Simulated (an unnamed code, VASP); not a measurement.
## Cross-check of TaC between VASP and the unnamed code

Aim: how closely do two programs agree when they are given the same cell, functional and k mesh? The cell is taken from a series of runs on this material, whose earlier steps may have relaxed, scaled, displaced or heated it; both programs get it as it stands.

Program: the unnamed code. Level of theory: plane waves, with VASP 6.6.1 beside it; PBEsol. Results are calculated unless marked as measured.

## (1) Starting point

It takes space group R-3m (No. 166, trigonal). The conventional cell has a = 3.202 Å, b = 3.202 Å, c = 7.583 Å, α = 90.00°, β = 90.00°, γ = 120.00°. C has 6 Ta at 2.24 Å nearest. Nearest to Ta lie 6 C at 2.24 Å. Farther neighbours are not listed.

## (2) VASP: zone-centre phonons, PBEsol

Second derivatives magnify differences that forces hide, and they need a tight electronic threshold.

Lines of VASP's logs that name or quote its potential files are left out.

INCAR

```
SYSTEM = TaC
PREC = Accurate
ENCUT = 600
EDIFF = 1E-08
NELM = 120
ISMEAR = 1
SIGMA = 0.2
LREAL = .FALSE.
ALGO = Normal
GGA = PS
NBANDS = 13
LASPH = .TRUE.
LORBIT = 11
LWAVE = .FALSE.
LCHARG = .FALSE.
ISIF = 2
IBRION = 8
GGA_COMPAT = .FALSE.
KPAR = 2
```

POSCAR

```
TaC
1.0
   -0.0501161773      2.2140404624      2.2140404624
    2.2140404624     -0.0501161773      2.2140404624
    2.2140404624      2.2140404624     -0.0501161773
C Ta
1 1
Direct
    0.5000000000      0.5000000000      0.5000000000
    0.0000000000      0.0000000000      0.0000000000
```

KPOINTS

```
Automatic mesh
0
Gamma
16 16 16
0 0 0
```

PAW data sets: C and Ta_pv (PBE family, release 64).

Launch:

```bash
> mpirun -np 2 vasp_std
```

Numbers of over 12 decimals in the logs are rounded to 6 here.

The program printed:

```text
[banner, memory and clock lines left out]
running    2 mpi-ranks, on    1 nodes
 distrk:  each k-point on    1 cores,    2 groups
 distr:  one band on    1 cores,    1 groups

 POSCAR found type information on POSCAR C Ta
 POSCAR found :  2 types and       2 ions
|                                                                             |
|               ----> ADVICE to this user running VASP <----                  |
|                                                                             |
|     You enforced a specific xc type in the INCAR file but a different       |
|     [... a line on the potential file left out ...]
|     I HOPE YOU KNOW WHAT YOU ARE DOING!                                     |
|                                                                             |

 LDA part: xc-table for (Slater+PW92), standard interpolation
 POSCAR, INCAR and KPOINTS ok, starting setup
 FFT: planning ... GRIDC
 FFT: planning ... GRID_SOFT
 FFT: planning ... GRID
 WAVECAR not read
 entering main loop
       N       E                     dE             d eps       ncg     rms          rms(c)
DAV:   1     0.878865682809E+02    0.87887E+02   -0.86374E+03 10842   0.126E+03
DAV:   2    -0.235979247006E+02   -0.11148E+03   -0.10639E+03 13077   0.319E+02
DAV:   3    -0.267260664180E+02   -0.31281E+01   -0.30866E+01 13303   0.471E+01
DAV:   4    -0.267501023804E+02   -0.24036E-01   -0.24024E-01 11962   0.442E+00
DAV:   5    -0.267502604766E+02   -0.15810E-03   -0.15809E-03 13223   0.334E-01    0.240E+01
DAV:   6    -0.235754732172E+02    0.31748E+01   -0.85091E+00 12690   0.260E+01    0.891E+00
DAV:   7    -0.235297783023E+02    0.45695E-01   -0.41334E-01 12472   0.499E+00    0.579E+00
DAV:   8    -0.235002707772E+02    0.29508E-01   -0.11795E-01 12932   0.259E+00    0.109E+00
DAV:   9    -0.234949192147E+02    0.53516E-02   -0.15263E-02 12642   0.783E-01    0.126E-01
DAV:  10    -0.234948721632E+02    0.47051E-04   -0.81434E-04 13616   0.343E-01    0.424E-02
DAV:  11    -0.234948258066E+02    0.46357E-04   -0.83600E-05 12905   0.884E-02    0.975E-03
DAV:  12    -0.234948258560E+02   -0.49361E-07   -0.10849E-05 13032   0.280E-02    0.390E-03
DAV:  13    -0.234948254016E+02    0.45439E-06   -0.28489E-07 13131   0.499E-03    0.341E-03
DAV:  14    -0.234948253810E+02    0.20619E-07   -0.97087E-08 12952   0.238E-03    0.318E-04
DAV:  15    -0.234948253836E+02   -0.26444E-08   -0.26701E-09  5896   0.455E-04
   1 F= -.23494825E+02 E0= -.23495696E+02  d E =0.261250E-02
 Linear response reoptimize wavefunctions to high precision
DAV:   1    -0.234948253850E+02   -0.13554E-08   -0.38536E-10  7191   0.177E-04
DAV:   2    -0.234948253850E+02   -0.11141E-10   -0.43024E-11  5541   0.580E-05
 Linear response DOF=           2
 Linear response progress:
  Degree of freedom:   1/  2
       N       E                     dE             d eps       ncg     rms          rms(c)
RMM:   1    -0.123173207508E+00   -0.12317E+00    0.34637E-02 63516   0.210E+00
RMM:   2    -0.119079045883E+00    0.40942E-02   -0.33781E-03 49528   0.398E-01    0.144E-01
RMM:   3    -0.119417072721E+00   -0.33803E-03   -0.79025E-04 44029   0.175E-01    0.684E-02
RMM:   4    -0.120245359757E+00   -0.82829E-03   -0.41514E-04 46752   0.122E-01    0.170E-02
RMM:   5    -0.120278683350E+00   -0.33324E-04   -0.17036E-05 51250   0.320E-02    0.304E-03
RMM:   6    -0.120285934854E+00   -0.72515E-05   -0.12676E-06 50908   0.741E-03    0.122E-03
RMM:   7    -0.120277901691E+00    0.80332E-05   -0.15487E-07 53090   0.233E-03    0.216E-04
RMM:   8    -0.120279927457E+00   -0.20258E-05   -0.28778E-08 53800   0.732E-04    0.115E-04
RMM:   9    -0.120278857402E+00    0.10701E-05   -0.30791E-09 52965   0.278E-04    0.159E-05
RMM:  10    -0.120278783086E+00    0.74316E-07   -0.72914E-09 59365   0.861E-05    0.834E-06
RMM:  11    -0.120278844748E+00   -0.61662E-07   -0.37976E-09 55930   0.263E-05    0.141E-06
RMM:  12    -0.120278859721E+00   -0.14972E-07    0.16359E-09 54233   0.914E-06    0.849E-07
RMM:  13    -0.120278855587E+00    0.41340E-08   -0.93788E-10 37123   0.318E-06    0.299E-07
 first order change of Fermi-energy  -0.35440E-04
 force on displaced ion       1 direction 1 : -11.899  -0.161  -0.161
 Linear response progress:
  Degree of freedom:   2/  2
       N       E                     dE             d eps       ncg     rms          rms(c)
RMM:   1    -0.142588709953E+00   -0.14259E+00    0.10941E+01 29215   0.268E+01
RMM:   2    -0.171550159751E+00   -0.28961E-01   -0.28664E-02 44545   0.163E+00    0.119E-01
RMM:   3    -0.170542162392E+00    0.10080E-02   -0.18633E-03 53461   0.319E-01    0.583E-02
RMM:   4    -0.169755942233E+00    0.78622E-03   -0.26568E-04 57521   0.125E-01    0.207E-02
RMM:   5    -0.169502800415E+00    0.25314E-03   -0.25151E-05 58210   0.291E-02    0.462E-03
RMM:   6    -0.169489436230E+00    0.13364E-04   -0.43607E-06 55864   0.997E-03    0.999E-04
RMM:   7    -0.169485386918E+00    0.40493E-05   -0.31378E-06 59408   0.343E-03    0.389E-04
RMM:   8    -0.169486364269E+00   -0.97735E-06   -0.12012E-07 58586   0.146E-03    0.108E-04
RMM:   9    -0.169487519216E+00   -0.11549E-05   -0.24341E-07 57038   0.678E-04    0.481E-05
RMM:  10    -0.169488010616E+00   -0.49140E-06   -0.13039E-07 56721   0.373E-04    0.197E-05
RMM:  11    -0.169488246723E+00   -0.23611E-06   -0.50367E-08 59457   0.208E-04    0.341E-06
RMM:  12    -0.169488277494E+00   -0.30772E-07   -0.44080E-08 60990   0.111E-04    0.183E-06
RMM:  13    -0.169488275562E+00    0.19328E-08   -0.13748E-08 54098   0.646E-05    0.309E-06
 first order change of Fermi-energy   0.39025E-03
 force on displaced ion       2 direction 1 : -11.906  -0.160  -0.160
 Linear response finished
```

Hardware: 2 MPI ranks of Intel Xeon Platinum 8375C at 2.90GHz (Ice Lake), shared host.

Parts of OUTCAR (step 2):

```text
ion  position               nearest neighbor table
   1  0.500  0.500  0.500-   2 2.24   2 2.24   2 2.24   2 2.24   2 2.24   2 2.24
   2  0.000  0.000  0.000-   1 2.24   1 2.24   1 2.24   1 2.24   1 2.24   1 2.24

  LATTYP: Found a trigonal (rhomboedric) cell.
 ALAT       =     3.1315270986
 COS(alpha) =     0.4772421180

 Subroutine GETGRP returns: Found 12 space group operations
 (whereof 12 operations were pure point group operations)

The static configuration has the point symmetry D_3d.

 Found    417 irreducible k-points:

   k-points           NKPTS =    417   k-points in BZ     NKDIM =    417   number of bands    NBANDS=     13

   dimension x,y,z NGX =    28 NGY =   28 NGZ =   28
   dimension x,y,z NGXF=    56 NGYF=   56 NGZF=   56

   ENCUT  =  600.0 eV  44.10 Ry    6.64 a.u.   6.25  6.25  6.25*2*pi/ulx,y,z

   NELECT =      15.0000    total number of electrons

 k-points in reciprocal lattice and weights: Automatic mesh
   0.00000000  0.00000000  0.00000000       0.000
   0.06250000  0.00000000 -0.00000000       0.001
   0.12500000  0.00000000 -0.00000000       0.001
   0.18750000 -0.00000000 -0.00000000       0.001
   0.25000000  0.00000000 -0.00000000       0.001
   0.31250000  0.00000000 -0.00000000       0.001
   0.37500000 -0.00000000 -0.00000000       0.001
   0.43750000  0.00000000  0.00000000       0.001
   0.50000000  0.00000000 -0.00000000       0.001
[...]
-0.43750000  0.50000000  0.43750000       0.001
   0.50000000  0.50000000  0.50000000       0.000

 average (electrostatic) potential at core
       1 -47.0759       2 -35.2259

  Total       -1.0677544     -1.0677544     -1.0677544      0.5812778      0.5812778      0.5812778
  in kB      -76.2248810    -76.2248810    -76.2248810     41.4962732     41.4962732     41.4962732
  external PRESSURE =     -76.2248810 kB  Pullay stress =       0.0000000 kB

  energy-cutoff  :      600.00
  volume of cell :       22.44
      direct lattice vectors                 reciprocal lattice vectors
    -0.050116177  2.214040462  2.214040462    -0.218304823  0.223360732  0.223360732
     2.214040462 -0.050116177  2.214040462     0.223360732 -0.218304823  0.223360732
     2.214040462  2.214040462 -0.050116177     0.223360732  0.223360732 -0.218304823

 POSITION                                       TOTAL-FORCE (eV/Angst)
 -----------------------------------------------------------------------------------
      2.18898      2.18898      2.18898         0.000000      0.000000      0.000000
      0.00000      0.00000      0.00000         0.000000      0.000000     -0.000000
 -----------------------------------------------------------------------------------
    total drift:                                0.000000      0.000000      0.000000

 Eigenvectors and eigenvalues of the dynamical matrix
 ----------------------------------------------------

   1 f  =   16.284341 THz   102.317535 2PiTHz  543.187164 cm-1    67.346595 meV
             X         Y         Z           dx          dy          dz
      2.188982  2.188982  2.188982    -0.559084   -0.559084   -0.559084
      0.000000  0.000000  0.000000     0.144077    0.144077    0.144077

   2 f  =   15.959594 THz   100.277088 2PiTHz  532.354763 cm-1    66.003549 meV
             X         Y         Z           dx          dy          dz
      2.188982  2.188982  2.188982     0.135491    0.606858   -0.742349
      0.000000  0.000000  0.000000    -0.034919   -0.156401    0.191320

   3 f  =   15.959594 THz   100.277088 2PiTHz  532.354763 cm-1    66.003549 meV
             X         Y         Z           dx          dy          dz
      2.188982  2.188982  2.188982    -0.778965    0.506821    0.272144
      0.000000  0.000000  0.000000     0.200757   -0.130619   -0.070138

   4 f/i=    0.000936 THz     0.005884 2PiTHz    0.031238 cm-1     0.003873 meV
             X         Y         Z           dx          dy          dz
      2.188982  2.188982  2.188982     0.144077    0.144077    0.144077
      0.000000  0.000000  0.000000     0.559084    0.559084    0.559084

   5 f/i=    0.001245 THz     0.007823 2PiTHz    0.041529 cm-1     0.005149 meV
             X         Y         Z           dx          dy          dz
      2.188982  2.188982  2.188982     0.170759   -0.181676    0.010917
      0.000000  0.000000  0.000000     0.662569   -0.704928    0.042359

   6 f/i=    0.001245 THz     0.007823 2PiTHz    0.041529 cm-1     0.005149 meV
             X         Y         Z           dx          dy          dz
      2.188982  2.188982  2.188982     0.111194    0.092285   -0.203479
      0.000000  0.000000  0.000000     0.431446    0.358079   -0.789525

 ELASTIC MODULI CONTR FROM IONIC RELAXATION (kBar)
 Direction    XX          YY          ZZ          XY          YZ          ZX
 --------------------------------------------------------------------------------
 XX           0.0000      0.0000      0.0000      0.0000      0.0000      0.0000
 YY           0.0000      0.0000      0.0000      0.0000      0.0000      0.0000
 ZZ           0.0000      0.0000      0.0000      0.0000      0.0000      0.0000
 XY           0.0000      0.0000      0.0000      0.0000      0.0000      0.0000
 YZ           0.0000      0.0000      0.0000      0.0000      0.0000      0.0000
 ZX           0.0000      0.0000      0.0000      0.0000      0.0000      0.0000
 --------------------------------------------------------------------------------
```

## (3) the unnamed code: zone-centre phonons, PBEsol

The unnamed code runs on its PAW soft_1 files.

The same cell, functional, mesh and smearing now go to the unnamed code, which takes its cutoff from its data sets.

input.yaml

```yaml
crystal:
  lattice:
    - [-0.0501161773, 2.2140404624, 2.2140404624]
    - [2.2140404624, -0.0501161773, 2.2140404624]
    - [2.2140404624, 2.2140404624, -0.0501161773]
  atoms:
    - { symbol: C, position: [0.5, 0.5, 0.5] }
    - { symbol: Ta, position: [0.0, 0.0, 0.0] }
kpoints:
  mp_grid: { grid: [16, 16, 16] }
hamiltonian:
  xc: pbesol
  pseudopotentials: { kind: paw, paw: { folder: soft_1 }, xc_functional: pbe }
scf:
  occupations: { method: methfessel_paxton, width: 0.2 }
output:
  eigenvalues: true
phonons:
  method: dfpt
```

Launch:

```bash
> dft run input.yaml --threads 4 --pin off --max-ram 10240MiB --backend cpu --events-out ev --progress --plain --runs-dir out
```

The program printed:

```text
Engine: dft, aarch64-unknown-linux-gnu
Pseudopotentials: kind: paw
Pseudopotential: C, paw, valence charge 4, recommended cutoff 420 eV (normal), soft_1/C.paw
Pseudopotential: Ta, paw, valence charge 13, recommended cutoff 420 eV (normal), soft_1/Ta.paw
Functional definition: PBEsol
  exchange = pbesol_x
  correlation = pbesol_c
Crystal: 2 atoms, lattice volume = 22.443 Å³
Basis set: ecut = 420 eV, 435 PW (Γ), exchange–correlation on 48×48×48 points (8 copies of the dense FFT grid, shifted against one another)
Bands: 13, of which v1, the nominal top of the filled ones, is band 9 counted from 1 (8 counted from 0)
Symmetry: 12 space group operations
k-points: 1098 of 4096 (irreducible under 2 space group operations, time reversal used)
Non-local potential: C, projectors of the file, l = 0: 2, l = 1: 2, l = 2: 1
Non-local potential: Ta, projectors of the file, l = 0: 3, l = 1: 2, l = 2: 2, l = 3: 1
PAW form: soft (Blöchl's): semilocal exchange-correlation on the pseudo side does not see the compensation charge
PAW frozen core: C, regenerated for the run's functional, and the local potential with it (the file was generated under x = pbe(κ = 0.804, μ = 0.219515), c = pbe(β = 0.066725))
PAW frozen core: Ta, regenerated for the run's functional, and the local potential with it (the file was generated under x = pbe(κ = 0.804, μ = 0.219515), c = pbe(β = 0.066725))
PAW one-centre angular grid: C, 110 points (default); XC on 64 Gauss nodes
PAW one-centre angular grid: Ta, 590 points (default); XC on 64 Gauss nodes
Initial density: superposition of atomic densities (chi_scale 0.1, normalization cell, long waves kept (reshape's long-wave potential 0.00 eV rms))
Initial wavefunctions: pseudopotential atomic-orbital guess
Functional: x = pbesol(κ = 0.804, μ = 0.123457), c = pbesol(β = 0.046)
SCF iter   1: F=—  HF=-10056.248779 eV  |F-HF|=—  |Δ(HF+E_count)|=         —  Δρ=1.00e-1  dr2=3.23e0  ethr=3.10e-3  ⟨swp⟩=5.0  Hψ=153823  notcnv=0
automatic band count: the SCF goes on with 17 bands, as 13 were too few: they end inside the smearing window of the response
preconditioner: auto → none  [metal: Δε(μ)=0.014 eV  Ē_g=15.005 eV  σ=0.200 eV  W_gap=0.06  n_scr=8 (ndim 8)  ℏωp=23.5 eV  f_vac=0.000  D(μ)=0.65/eV (n_scr^D=0)  sad-step TF]
SCF iter   2: F=—  HF=-10055.906779 eV  |F-HF|=—  |Δ(HF+E_count)|=   3.42e-1  S|Δr|=    0.00e0  Δρ=7.57e-2  dr2=1.86e0  ethr=3.10e-3  ⟨swp⟩=1.1  Hψ=27596  notcnv=0  defer=138
SCF iter   3: F=—  HF=-10055.460161 eV  |F-HF|=—  |Δ(HF+E_count)|=   4.47e-1  S|Δr|=    0.00e0  Δρ=2.01e-2  dr2=1.28e-1  ethr=3.10e-3  ⟨swp⟩=2.0  Hψ=25706  notcnv=0  defer=138
SCF iter   4: F=—  HF=-10055.427539 eV  |F-HF|=—  |Δ(HF+E_count)|=   3.26e-2  S|Δr|=    0.00e0  Δρ=7.37e-4  dr2=8.04e-5  ethr=7.55e-4  ⟨swp⟩=1.1  Hψ=26868  notcnv=0  defer=2831
SCF iter   5: F=—  HF=-10055.427559 eV  |F-HF|=—  |Δ(HF+E_count)|=   2.05e-5  S|Δr|=    0.00e0  Δρ=1.03e-4  dr2=1.30e-6  ethr=4.73e-7  ⟨swp⟩=2.1  Hψ=21974  notcnv=0  defer=2881
SCF iter   6: F=—  HF=-10055.427559 eV  |F-HF|=—  |Δ(HF+E_count)|=   4.36e-7  S|Δr|=    0.00e0  Δρ=2.14e-5  dr2=2.28e-8  ethr=7.66e-9  ⟨swp⟩=2.0  Hψ=24183  notcnv=0  defer=3046
SCF iter   7: F=—  HF=-10055.427559 eV  |F-HF|=—  |Δ(HF+E_count)|=   1.43e-8  S|Δr|=    0.00e0  Δρ=2.68e-6  dr2=1.10e-9  ethr=1.34e-10  ⟨swp⟩=1.5  Hψ=17740  notcnv=0  defer=3046
SCF iter   8: F=-10055.427559 eV  HF=-10055.427559 eV  |F-HF|=0.00e0  |Δ(HF+E_count)|=  1.09e-11  S|Δr|=    0.00e0  Δρ=2.31e-7  dr2=7.09e-12  ethr=1.00e-12  ⟨swp⟩=9.6  Hψ=99206  notcnv=0
SCF 1 converged in 8 iterations: F = -10055.427559 eV  dr2 = 7.09e-12
  greatest PAW one-centre occupation: 0.999 electrons in one spin orbital (limit 2), on the Ta atom at site 1 (counted from 0), in its partial waves of l = 0
DFPT response loops at Γ: preconditioner auto → Kerker (q_TF=auto, 2.605 Å⁻¹) (partly filled bands, converged f_vac=0.000); β = 1.00, the filter's whole step (`scf.mixing.beta` (0.50) is not read by the response loops under this deck's `scf.mixing.preconditioner`; to damp them name `kerker` or `kerker_dos`, under which they read `scf.mixing.beta`, and type it under 1.00, their step now; both keys bind the ground state too); Broyden in place of MSR1
SCF converged after 8 iterations
Stability not checked: this state was not tested for a lower state beside it, because cold or Methfessel-Paxton smearing, or corrected tetrahedra, fill the levels in a way that the test cannot read (fill_not_monotonic; see scf.lower_state_search)
Free energy (F): -10055.427559 eV
Harris-Foulkes:  -10055.427559 eV  (|F-HF|=0.00e0)
Internal energy: -10055.430265 eV  (E = F + TS)
E sigma→0 (E₀):  -10055.428235 eV
Entropy (-TS):   0.002706 eV (1.353 meV/atom)
Fermi energy:    19.423378 eV
Step filling:    the computed levels leave a gap of 0.0000 eV = 0.0 smearing widths at the electron count; against every level under it full and every level over it empty, smearing changes F+E_penalty+E_count by +0.962 meV and its σ→0 estimate by +0.285 meV
--- Per-component energies (eV) ---
  E_band       = -73.206726
  E_kinetic    = 478.681297
  E_local      = -557.233740  (includes V_loc(G=0)·N_el)
  E_nonlocal   = 14.832704
  E_hartree    = 197.769265
  E_xc         = -366.356351
  E_vxc        = -292.400531  (∫ρ·V_xc dr)
  E_paw        = -8277.266533  (= ΣΔE_a)
  E_vpaw       = -112.625089  (= ΣTr[D̂ρ^β])
  E_aug_tail   = 0.000124  (compensation charges beyond the density's cutoff)
  E_ewald      = -1546.091844
  E_core_change = 0.234813  (= ΣΔE_core)
  E_smearing   = 0.002706  (= −TS)
  E_closure    = -0.000000  (closes the sum)
  Σ components = -10055.427559   (vs F -10055.427559, Δ=0.00e0)
--- Band table (eV; the first three rows and the last of 1098) ---
  k-point 0: bands = [... 5 lower, 17.9358, 17.9358, 18.4406, 18.8999, 18.8999, 19.1501, 20.0900, 20.0900, ... 4 higher]
  k-point 1: bands = [... 5 lower, 17.4062, 17.6907, 18.0928, 18.5643, 18.7795, 19.2931, 20.8820, 20.9363, ... 4 higher]
  k-point 2: bands = [... 5 lower, 16.4101, 16.8846, 17.2147, 18.6809, 18.9678, 19.7224, 22.1945, 22.2403, ... 4 higher]
  k-point 1097: bands = [... 5 lower, 10.8411, 13.8309, 13.8309, 22.2815, 22.2815, 23.2214, 24.4974, 29.4637, ... 4 higher]
--- Phonons (Γ-DFPT): 2 representative perturbations + reference, on 1098 of 4096 k-points (Σ response iterations 6) ---
  k mesh reduced under 2 symmetry operations, with k and −k counted as one. Each operation leaves every solved perturbation unchanged. A smaller set is not used because it would not reduce the number of displacements times k-points to solve
  ASR residual: 1.222e-4 → 0.000e0 eV/Å²; symmetrization residual: 5.223e-7 eV/Å²
  ASR residual per site (eV/Å²): 1.22e-4 5.32e-5
  Γ frequencies (cm⁻¹): 0.00 0.00 0.00 531.64 531.64 542.31
  non-analytic LO–TO correction: not included (Born effective charges unavailable; polar crystals: no LO–TO splitting at Γ)
```

Elapsed: 28 s, on 4 threads of Arm Neoverse V1, shared host; peak memory 1.2 GiB.

The column dr2 measures how far the density is from self-consistency, as an energy; F and HF (Harris–Foulkes) agree once it is small.

## (4) Comparison

Known differences besides the potentials themselves: the data sets hold 17 valence electrons in the unnamed code (on its PAW soft_1 files) and 15 in VASP; the cutoff is 420 eV in the unnamed code and 600 eV in VASP; the unnamed code makes its cores anew for this functional, VASP keeps those of its PBE data sets. Total energies have different zeros and are not compared.

Compared:

```tsv
quantity	unnamed code	VASP	difference
optical mode 1 to 2 (cm⁻¹)	531.6	532.4	-0.13 %
optical mode 3 (cm⁻¹)	542.3	543.2	-0.16 %
```

Modes are paired by rising frequency, not by their patterns, so a pair may set unlike modes beside each other; they are those without the splitting of longitudinal modes.

## (5) Summary of results

| Quantity | Value |
| --- | --- |
| r.m.s. difference of the optical zone-centre modes, each program's sorted by frequency (zone-centre phonons, PBEsol) | 0.77 cm⁻¹ |

The r.m.s. difference of the optical zone-centre modes, each program's sorted by frequency is 0.77 cm⁻¹ (zone-centre phonons, PBEsol). The data sets hold unlike numbers of valence electrons (17 in the unnamed code and 15 in VASP), so part of the differences may come from the potentials. Such differences can come from data sets, numerical settings and the points named under the comparisons, not from the functional's error against experiment.

[Lines on the potential files, build, host, timing and source positions are cut from VASP's logs without a mark.]

[Logs are printed without paths, hosts, clocks, repeated set-up lines and the standing remarks that a program may print on its own settings, such as how far it seeks lower states.]

[Hosts, paths, dates, database ids (printed as entryN), source tags and the programs' standing remarks are cut or masked in the printed files.]

[VASP runs that did not converge can be left out without a line of their own.]
